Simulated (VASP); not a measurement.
# A VASP study of MoS2 (revPBE): structure first, properties next

How well does revPBE reproduce what experiment finds for MoS2? The cell is relaxed first, and properties follow on it. The steps: full relaxation (revPBE), second relaxation, density, ELF and potential (revPBE), band structure (revPBE), density of states (revPBE), field gradients at the nuclei (revPBE), bands along the symmetry lines (revPBE + SOC), bands along the symmetry lines (HSE06) and vibrations at Γ (revPBE). The start is a cell from a database of measured crystal structures.

Method: revPBE; plane waves and PAW (Mo_sv, S), in the first sound run; inputs show where later runs differ, in VASP 6.6.1.

**What experiment says.**

For MoS2, 2H (literature value), “Pressure coefficients for direct optical transitions in MoS2, MoSe2, WS2, and WSe2 crystals and semiconductor to metal transitions” (2016, pmc:4877596) quotes earlier work: lattice constant c (c, literature experiment) 12.32 Å [literature value; a second literature value of 12.30 is listed beside it].

The database entry behind the starting cell differs from later determinations by our own check (about 0.3 % long), so it need not match the best structure at ambient conditions.

## 1. Set-up

Before any relaxation, the start is as follows. It takes space group P6_3/mmc (No. 194, hexagonal). The conventional cell has a = 3.169 Å, b = 3.169 Å, c = 12.324 Å, α = 90.00°, β = 90.00°, γ = 120.00°. Mo has 6 S at 2.41 Å nearest. Nearest to S lie 3 Mo at 2.41 Å. Farther neighbours and most contacts between anions are not listed.

As a file:

```
Mo S
1.0
     3.16900    0.00000    0.00000
    -1.58450    2.74443    0.00000
     0.00000    0.00000   12.32400
Mo S
2 4
Direct
  0.66667 0.33333 0.75000
  0.33333 0.66667 0.25000
  0.66667 0.33333 0.37700
  0.33333 0.66667 0.87700
  0.66667 0.33333 0.12300
  0.33333 0.66667 0.62300
```

## 2. Full relaxation (revPBE)

The start need not lie at this functional's minimum. ISIF = 3 frees volume, shape and positions, and EDIFFG sets the threshold on forces and stress at which the search stops. revPBE by itself binds more weakly than PBE and expands cells; dispersion terms fitted to it are the larger for that.

INCAR reads:

```
SYSTEM = MoS2
PREC = Accurate
ENCUT = 400
EDIFF = 1E-06
NELM = 100
ISMEAR = 0
SIGMA = 0.05
LREAL = .FALSE.
ALGO = Normal
GGA = RE
LORBIT = 11
LWAVE = .FALSE.
LCHARG = .FALSE.
KPAR = 2
IBRION = 2
NSW = 60
ISIF = 3
EDIFFG = -0.01
```

POSCAR reads:

```
MoS2
1.0
    3.1690000000      0.0000000000      0.0000000000
   -1.5845000000      2.7444345046      0.0000000000
    0.0000000000      0.0000000000     12.3240000000
Mo S
2 4
Direct
    0.6666666667      0.3333333333      0.7500000000
    0.3333333333      0.6666666667      0.2500000000
    0.6666666667      0.3333333333      0.3770000000
    0.3333333333      0.6666666667      0.8770000000
    0.6666666667      0.3333333333      0.1230000000
    0.3333333333      0.6666666667      0.6230000000
```

KPOINTS reads:

```
Automatic mesh
0
Gamma
7 7 2
0 0 0
```

Potentials, in the order of the species: Mo_sv and S (PBE family, release 64).

On the command line:

```bash
> mpirun -np 2 vasp_std
```

What it wrote:

```text
[banner, memory and clock lines left out]
running    2 mpi-ranks, on    1 nodes
 distrk:  each k-point on    1 cores,    2 groups
 distr:  one band on    1 cores,    1 groups

 POSCAR found type information on POSCAR MoS
 POSCAR found :  2 types and       6 ions
|                                                                             |
|               ----> ADVICE to this user running VASP <----                  |
|                                                                             |
|     You enforced a specific xc type in the INCAR file but a different       |
|     [... a line on the potential file left out ...]
|     I HOPE YOU KNOW WHAT YOU ARE DOING!                                     |
|                                                                             |

 LDA part: xc-table for (Slater+PW92), standard interpolation
 POSCAR, INCAR and KPOINTS ok, starting setup
 FFT: planning ... GRIDC
 FFT: planning ... GRID_SOFT
 FFT: planning ... GRID
 WAVECAR not read
 entering main loop
       N       E                     dE             d eps       ncg     rms          rms(c)
DAV:   1     0.388219098703E+03    0.38822E+03   -0.26350E+04  1128   0.130E+03
DAV:   2    -0.244553429822E+02   -0.41267E+03   -0.40261E+03  1295   0.358E+02
DAV:   3    -0.438215256000E+02   -0.19366E+02   -0.19250E+02  1274   0.701E+01
DAV:   4    -0.442395035103E+02   -0.41798E+00   -0.41708E+00  1207   0.106E+01
DAV:   5    -0.442534301892E+02   -0.13927E-01   -0.13920E-01  1323   0.168E+00    0.338E+01
DAV:   6    -0.421366370704E+02    0.21168E+01   -0.23153E+01  1089   0.253E+01    0.137E+01
DAV:   7    -0.416946064652E+02    0.44203E+00   -0.10366E+01  1091   0.159E+01    0.816E+00
DAV:   8    -0.413661265059E+02    0.32848E+00   -0.16113E+00  1248   0.699E+00    0.285E+00
DAV:   9    -0.413813962741E+02   -0.15270E-01   -0.15625E-01  1341   0.190E+00    0.127E+00
DAV:  10    -0.413723498211E+02    0.90465E-02   -0.64979E-02  1202   0.141E+00    0.276E-01
DAV:  11    -0.413728585811E+02   -0.50876E-03   -0.28730E-03  1237   0.301E-01    0.128E-01
DAV:  12    -0.413728878672E+02   -0.29286E-04   -0.41516E-04  1266   0.108E-01    0.421E-02
DAV:  13    -0.413729360795E+02   -0.48212E-04   -0.17267E-04  1210   0.705E-02    0.177E-02
DAV:  14    -0.413729417439E+02   -0.56644E-05   -0.19602E-05  1161   0.262E-02    0.915E-03
DAV:  15    -0.413729442973E+02   -0.25533E-05   -0.42328E-06  1075   0.929E-03    0.349E-03
DAV:  16    -0.413729445124E+02   -0.21511E-06   -0.15204E-06   921   0.692E-03
   1 F= -.41372945E+02 E0= -.41372945E+02  d E =-.413729E+02
 curvature:   0.00 expect dE= 0.000E+00 dE for cont linesearch  0.000E+00
 trial: gam= 0.00000 g(F)=  0.304E-03 g(S)=  0.129E+00 ort = 0.000E+00 (trialstep = 0.100E+01)
 search vector abs. value=  0.129E+00
 bond charge predicted
       N       E                     dE             d eps       ncg     rms          rms(c)
DAV:   1    -0.429720242616E+02   -0.15991E+01   -0.38095E+01  1013   0.489E+01    0.113E+01
DAV:   2    -0.419192140036E+02    0.10528E+01   -0.12582E+01  1125   0.217E+01    0.534E+00
DAV:   3    -0.414059005210E+02    0.51331E+00   -0.30073E+00  1134   0.745E+00    0.235E+00
DAV:   4    -0.413651289170E+02    0.40772E-01   -0.26791E-01  1006   0.302E+00    0.721E-01
DAV:   5    -0.413585639012E+02    0.65650E-02   -0.59280E-02  1107   0.135E+00    0.520E-01
DAV:   6    -0.413591965066E+02   -0.63261E-03   -0.52150E-03  1243   0.386E-01    0.310E-01
DAV:   7    -0.413592535991E+02   -0.57093E-04   -0.66704E-04  1134   0.157E-01    0.176E-01
DAV:   8    -0.413592378360E+02    0.15763E-04   -0.16910E-04  1522   0.609E-02    0.543E-02
DAV:   9    -0.413592437497E+02   -0.59138E-05   -0.10552E-05  1006   0.148E-02    0.210E-02
DAV:  10    -0.413592469120E+02   -0.31623E-05   -0.64479E-06  1213   0.103E-02    0.341E-03
DAV:  11    -0.413592467458E+02    0.16626E-06   -0.12938E-06   843   0.499E-03
   2 F= -.41359247E+02 E0= -.41359247E+02  d E =0.136978E-01
[... from here on, the cycles between the ionic steps are left out ...]
   3 F= -.41401163E+02 E0= -.41401163E+02  d E =-.282183E-01
   4 F= -.41424407E+02 E0= -.41424407E+02  d E =-.232438E-01
   5 F= -.41437518E+02 E0= -.41437518E+02  d E =-.363552E-01
   6 F= -.41455284E+02 E0= -.41455284E+02  d E =-.177661E-01
   7 F= -.41496008E+02 E0= -.41496008E+02  d E =-.584903E-01
   8 F= -.41535013E+02 E0= -.41535013E+02  d E =-.974952E-01
   9 F= -.41538644E+02 E0= -.41538644E+02  d E =-.101126E+00
  10 F= -.41542574E+02 E0= -.41542574E+02  d E =-.393000E-02
  11 F= -.41547667E+02 E0= -.41547667E+02  d E =-.902300E-02
  12 F= -.41553183E+02 E0= -.41553183E+02  d E =-.551641E-02
  13 F= -.41553186E+02 E0= -.41553186E+02  d E =-.551901E-02
  14 F= -.41553596E+02 E0= -.41553596E+02  d E =-.410247E-03
  15 F= -.41553753E+02 E0= -.41553753E+02  d E =-.567049E-03
  16 F= -.41554260E+02 E0= -.41554260E+02  d E =-.507083E-03
  17 F= -.41554283E+02 E0= -.41554283E+02  d E =-.529621E-03
  18 F= -.41554533E+02 E0= -.41554533E+02  d E =-.250509E-03
  19 F= -.41554565E+02 E0= -.41554565E+02  d E =-.282346E-03
  20 F= -.41554719E+02 E0= -.41554719E+02  d E =-.154409E-03
  21 F= -.41555101E+02 E0= -.41555101E+02  d E =-.535653E-03
  22 F= -.41555490E+02 E0= -.41555490E+02  d E =-.925594E-03
  23 F= -.41555510E+02 E0= -.41555510E+02  d E =-.944799E-03
  24 F= -.41555736E+02 E0= -.41555736E+02  d E =-.226452E-03
  25 F= -.41556405E+02 E0= -.41556405E+02  d E =-.894959E-03
  26 F= -.41557146E+02 E0= -.41557146E+02  d E =-.163660E-02
  27 F= -.41556049E+02 E0= -.41556049E+02  d E =-.539512E-03
  28 F= -.41557140E+02 E0= -.41557140E+02  d E =-.163032E-02
 curvature:  -1.57 expect dE=-0.281E-02 dE for cont linesearch -0.234E-06
 trial: gam= 1.59212 g(F)=  0.472E-03 g(S)=  0.132E-02 ort =-0.331E-04 (trialstep = 0.384E+00)
 search vector abs. value=  0.203E-01
 bond charge predicted
       N       E                     dE             d eps       ncg     rms          rms(c)
DAV:   2    -0.415622160214E+02    0.12784E-01   -0.12697E-01  1162   0.215E+00    0.646E-01
DAV:   3    -0.415580908831E+02    0.41251E-02   -0.17011E-02  1155   0.614E-01    0.164E-01
DAV:   4    -0.415574707072E+02    0.62018E-03   -0.31657E-03  1013   0.286E-01    0.105E-01
DAV:   5    -0.415574553451E+02    0.15362E-04   -0.17175E-04  1309   0.736E-02    0.781E-02
DAV:   6    -0.415574438398E+02    0.11505E-04   -0.56428E-05  1272   0.409E-02    0.205E-02
DAV:   7    -0.415574334642E+02    0.10376E-04   -0.41176E-05  1111   0.321E-02    0.592E-03
DAV:   8    -0.415574349816E+02   -0.15174E-05   -0.26637E-06   888   0.823E-03    0.415E-03
DAV:   9    -0.415574352722E+02   -0.29058E-06   -0.70821E-07   669   0.457E-03
  29 F= -.41557435E+02 E0= -.41557435E+02  d E =-.295266E-03
 trial-energy change:   -0.000295  1 .order   -0.000308   -0.000668    0.000053
 step:   0.3530(harm=  0.3559)  dis= 0.00326  next Energy=   -41.557437 (dE=-0.297E-03)
 reached required accuracy - stopping structural energy minimisation
```

Wall time 11 min (2 MPI ranks of AMD EPYC 7R43, shared host); peak memory 0.34 GiB.

Lines that name or quote the potential files are left out of all logs, and their timing lines are given in words.

Parts of OUTCAR (step 2):

```text
ion  position               nearest neighbor table
   1  0.667  0.333  0.750-   4 2.41   6 2.41   4 2.41   6 2.41   4 2.41   6 2.41
   2  0.333  0.667  0.250-   3 2.41   5 2.41   3 2.41   5 2.41   3 2.41   5 2.41
   3  0.667  0.333  0.377-   2 2.41   2 2.41   2 2.41
   4  0.333  0.667  0.877-   1 2.41   1 2.41   1 2.41
   5  0.667  0.333  0.123-   2 2.41   2 2.41   2 2.41
   6  0.333  0.667  0.623-   1 2.41   1 2.41   1 2.41

  LATTYP: Found a hexagonal cell.
 ALAT       =     3.1690000000
 C/A-ratio  =     3.8889239508

 Subroutine GETGRP returns: Found 24 space group operations
 (whereof 12 operations were pure point group operations)

The static configuration has the point symmetry D_3d.
 The point group associated with its full space group is D_6h.

 Found     16 irreducible k-points:

   k-points           NKPTS =     16   k-points in BZ     NKDIM =     16   number of bands    NBANDS=     31

   dimension x,y,z NGX =    24 NGY =   24 NGZ =   80
   dimension x,y,z NGXF=    48 NGYF=   48 NGZF=  160

   ENCUT  =  400.0 eV  29.40 Ry    5.42 a.u.   5.17  5.17 20.10*2*pi/ulx,y,z

   NELECT =      52.0000    total number of electrons

 k-points in reciprocal lattice and weights: Automatic mesh
   0.00000000  0.00000000  0.00000000       0.010
   0.14285714  0.00000000  0.00000000       0.061
   0.28571429  0.00000000  0.00000000       0.061
   0.42857143 -0.00000000  0.00000000       0.061
   0.14285714  0.14285714  0.00000000       0.061
   0.28571429  0.14285714  0.00000000       0.122
   0.42857143  0.14285714  0.00000000       0.061
   0.28571429  0.28571429  0.00000000       0.061
   0.00000000  0.00000000  0.50000000       0.010
[...]
0.42857143  0.14285714  0.50000000       0.061
   0.28571429  0.28571429  0.50000000       0.061

 average (electrostatic) potential at core
       1 -77.0457       2 -77.0457       3 -86.6922       4 -86.6922       5 -86.6922
       6 -86.6922

 E-fermi :   5.3018

 k-point     1 :       0.0000    0.0000    0.0000
  band No.  band energies     occupation
    ...
     22       3.1484      2.00000
     23       3.1484      2.00000
     24       3.2566      2.00000
     25       4.5213      2.00000
     26       4.9059      2.00000
     27       7.3760      0.00000
     28       7.3760      0.00000
     29       7.3785      0.00000
     30       7.3785      0.00000
     31       7.6159      0.00000

 k-point     2 :       0.1429    0.0000    0.0000
  band No.  band energies     occupation
    ...
     22       2.7319      2.00000
     23       3.4729      2.00000
     24       3.7671      2.00000
     25       4.3900      2.00000
     26       4.5979      2.00000
     27       6.9717      0.00000
     28       7.1550      0.00000
     29       7.1908      0.00000
     30       7.2464      0.00000
     31       7.3206      0.00000

 k-point     3 :       0.2857    0.0000    0.0000
  band No.  band energies     occupation
    ...
     22       3.0497      2.00000
     23       3.1239      2.00000
     24       3.3123      2.00000
     25       3.7943      2.00000
     26       3.8333      2.00000
     27       6.7521      0.00000
     28       6.8962      0.00000
     29       6.9127      0.00000
     30       7.0534      0.00000
     31       7.6470      0.00000

  Total        0.0091529      0.0091529     -0.0241777     -0.0000000      0.0000000     -0.0000000
  in kB        0.1127661      0.1127661     -0.2978747     -0.0000000      0.0000000     -0.0000000
  external PRESSURE =      -0.0241141 kB  Pullay stress =       0.0000000 kB

  energy-cutoff  :      400.00
  volume of cell :      130.04
      direct lattice vectors                 reciprocal lattice vectors
     3.198869581 -0.000000000 -0.000000000     0.312610431  0.180485717  0.000000000
    -1.599434791  2.770302321 -0.000000000     0.000000000  0.360971433  0.000000000
     0.000000000 -0.000000000 14.674646122     0.000000000  0.000000000  0.068144744

 POSITION                                       TOTAL-FORCE (eV/Angst)
 -----------------------------------------------------------------------------------
      1.59943      0.92343     11.00598        -0.000000     -0.000000     -0.000000
     -0.00000      1.84687      3.66866         0.000000     -0.000000     -0.000000
      1.59943      0.92343      5.23170         0.000000      0.000000     -0.002609
     -0.00000      1.84687     12.56902        -0.000000     -0.000000     -0.002609
      1.59943      0.92343      2.10562         0.000000      0.000000      0.002609
     -0.00000      1.84687      9.44295         0.000000     -0.000000      0.002609
 -----------------------------------------------------------------------------------
    total drift:                               -0.000000      0.000000     -0.000000

  FREE ENERGIE OF THE ION-ELECTRON SYSTEM (eV)
  ---------------------------------------------------
  free  energy   TOTEN  =       -41.5574352722 eV

  energy  without entropy=      -41.5574352722  energy(sigma->0) =      -41.55743527

 reached required accuracy - stopping structural energy minimisation

 total charge
# of ion       s       p       d       tot
------------------------------------------
    1        2.285   6.213   3.905  12.402
    2        2.285   6.213   3.905  12.402
    3        1.365   2.341   0.000   3.707
    4        1.365   2.341   0.000   3.707
    5        1.365   2.341   0.000   3.707
    6        1.365   2.341   0.000   3.707
--------------------------------------------------
tot         10.032  21.790   7.809  39.630

[... 3 further parts left out ...]
```

CONTCAR:

```
MoS2
   1.00000000000000
     3.1988695814077102   -0.0000000000000000   -0.0000000000000000
    -1.5994347907038551    2.7703023208996558   -0.0000000000000000
     0.0000000000000000   -0.0000000000000000   14.6746461223407643
  Mo              S
     2     4
Direct
     0.6666666667000030    0.3333333332999970    0.7500000000000000
     0.3333333332999970    0.6666666667000030    0.2500000000000000
     0.6666666667000030    0.3333333332999970    0.3565128654115500
     0.3333333332999970    0.6666666667000030    0.8565128654115503
     0.6666666667000030    0.3333333332999970    0.1434871345884499
     0.3333333332999970    0.6666666667000030    0.6434871345884497
```

The gap is read on the k-mesh alone, so it is an upper bound where the band edges lie off the mesh. The bonds form layers, held to each other by dispersion, which revPBE lacks, so the spacing between them is unreliable. The PAW data sets were made with PBE, which is usual practice but a small mismatch for other functionals. After so large a change of volume the plane waves of the start cell no longer fit, so the final stress carries a basis-set error. The run keeps the 24 symmetry operations of its start, so it cannot find a distortion of lower symmetry.

Relaxation path (22 of 29):

```csv
step,energy less that of the first step (eV),largest force (eV/Å),pressure (GPa),volume (Å³)
1,0.0000,0.0397,3.45,107.18
2,0.0137,0.8336,-3.97,113.26
4,-0.0515,0.2496,-0.10,111.12
5,-0.0646,0.0212,-0.04,112.87
6,-0.0823,0.0259,-0.03,113.61
8,-0.1621,0.0011,1.00,120.08
9,-0.1657,0.0175,1.40,121.80
10,-0.1696,0.3305,-1.46,126.77
12,-0.1802,0.0369,-0.27,126.16
13,-0.1802,0.0343,-0.26,126.19
14,-0.1807,0.0467,0.36,125.81
16,-0.1813,0.0166,0.13,126.02
17,-0.1813,0.0271,0.14,126.05
18,-0.1816,0.0506,-0.06,126.38
20,-0.1818,0.0551,-0.14,126.60
21,-0.1822,0.0359,-0.11,126.81
22,-0.1825,0.0029,-0.04,127.23
24,-0.1828,0.0161,0.00,127.53
25,-0.1835,0.0217,0.06,128.01
26,-0.1842,0.0352,0.19,128.98
28,-0.1842,0.0494,0.28,129.45
29,-0.1845,0.0026,0.00,130.04
```

```csv
cell as run,before,after,change
a (Å),3.169,3.199,+0.9 %
b (Å),3.169,3.199,+0.9 %
c (Å),12.324,14.675,+19.1 %
volume (Å³/atom),17.86,21.67,+21.3 %
```

The atoms that moved most (Å, as changes of fractional coordinates times the final cell):

```csv
atom,dx,dy,dz,length
S4,0.000,0.000,-0.301,0.301
S3,0.000,0.000,-0.301,0.301
S6,0.000,0.000,0.301,0.301
S5,0.000,0.000,0.301,0.301
```

The relaxed structure:

```cif
data_structure
_symmetry_space_group_name_H-M 'P 1'
_symmetry_Int_Tables_number 1
_cell_length_a 3.1989
_cell_length_b 3.1989
_cell_length_c 14.6746
_cell_angle_alpha 90.000
_cell_angle_beta 90.000
_cell_angle_gamma 120.000
_cell_volume 130.04
loop_
_atom_site_label
_atom_site_type_symbol
_atom_site_fract_x
_atom_site_fract_y
_atom_site_fract_z
_atom_site_occupancy
Mo1 Mo 0.66667 0.33333 0.75000 1
Mo2 Mo 0.33333 0.66667 0.25000 1
S3 S 0.66667 0.33333 0.35651 1
S4 S 0.33333 0.66667 0.85651 1
S5 S 0.66667 0.33333 0.14349 1
S6 S 0.33333 0.66667 0.64349 1
```

This step gave:

```yaml
electrons: 52
bands: 31
irreducible_k_points: 16
symmetry_operations: 24
free_energy_toten: -41.56 eV
fermi_energy: 5.302 eV
pressure: -0.002411 GPa
metallic: no
valence_top_at_k: 0, 0, 0
conduction_bottom_at_k: 0.2857, 0.2857, 0
least_direct_gap_at_k: 0.2857, 0.2857, 0
scf_cycles_over_all_ionic_steps: 261
gap_on_the_k_mesh: 1.62 eV
least_direct_gap_on_the_k_mesh: 2.085 eV
```

It ends with a largest force of 0.003 eV/Å and a pressure of 0.00 GPa. The volume lies +21.3 % from that of the database's start. That is far more than a functional's usual error.

[end of part 1 of 6]

[Lines on the potential files, build, host, timing and source positions are cut from VASP's logs without a mark.]

[Logs are printed without paths, hosts, clocks, repeated set-up lines and the standing remarks that a program may print on its own settings, such as how far it seeks lower states.]

[Hosts, paths, dates, database ids (printed as entryN), source tags and the programs' standing remarks are cut or masked in the printed files.]

[A measured line is paired with the nearest computed mode of its activity, which favours agreement.]

[In band tables of VASP the shares of atoms and orbitals are scaled to a sum of 1 inside the atoms' spheres.]
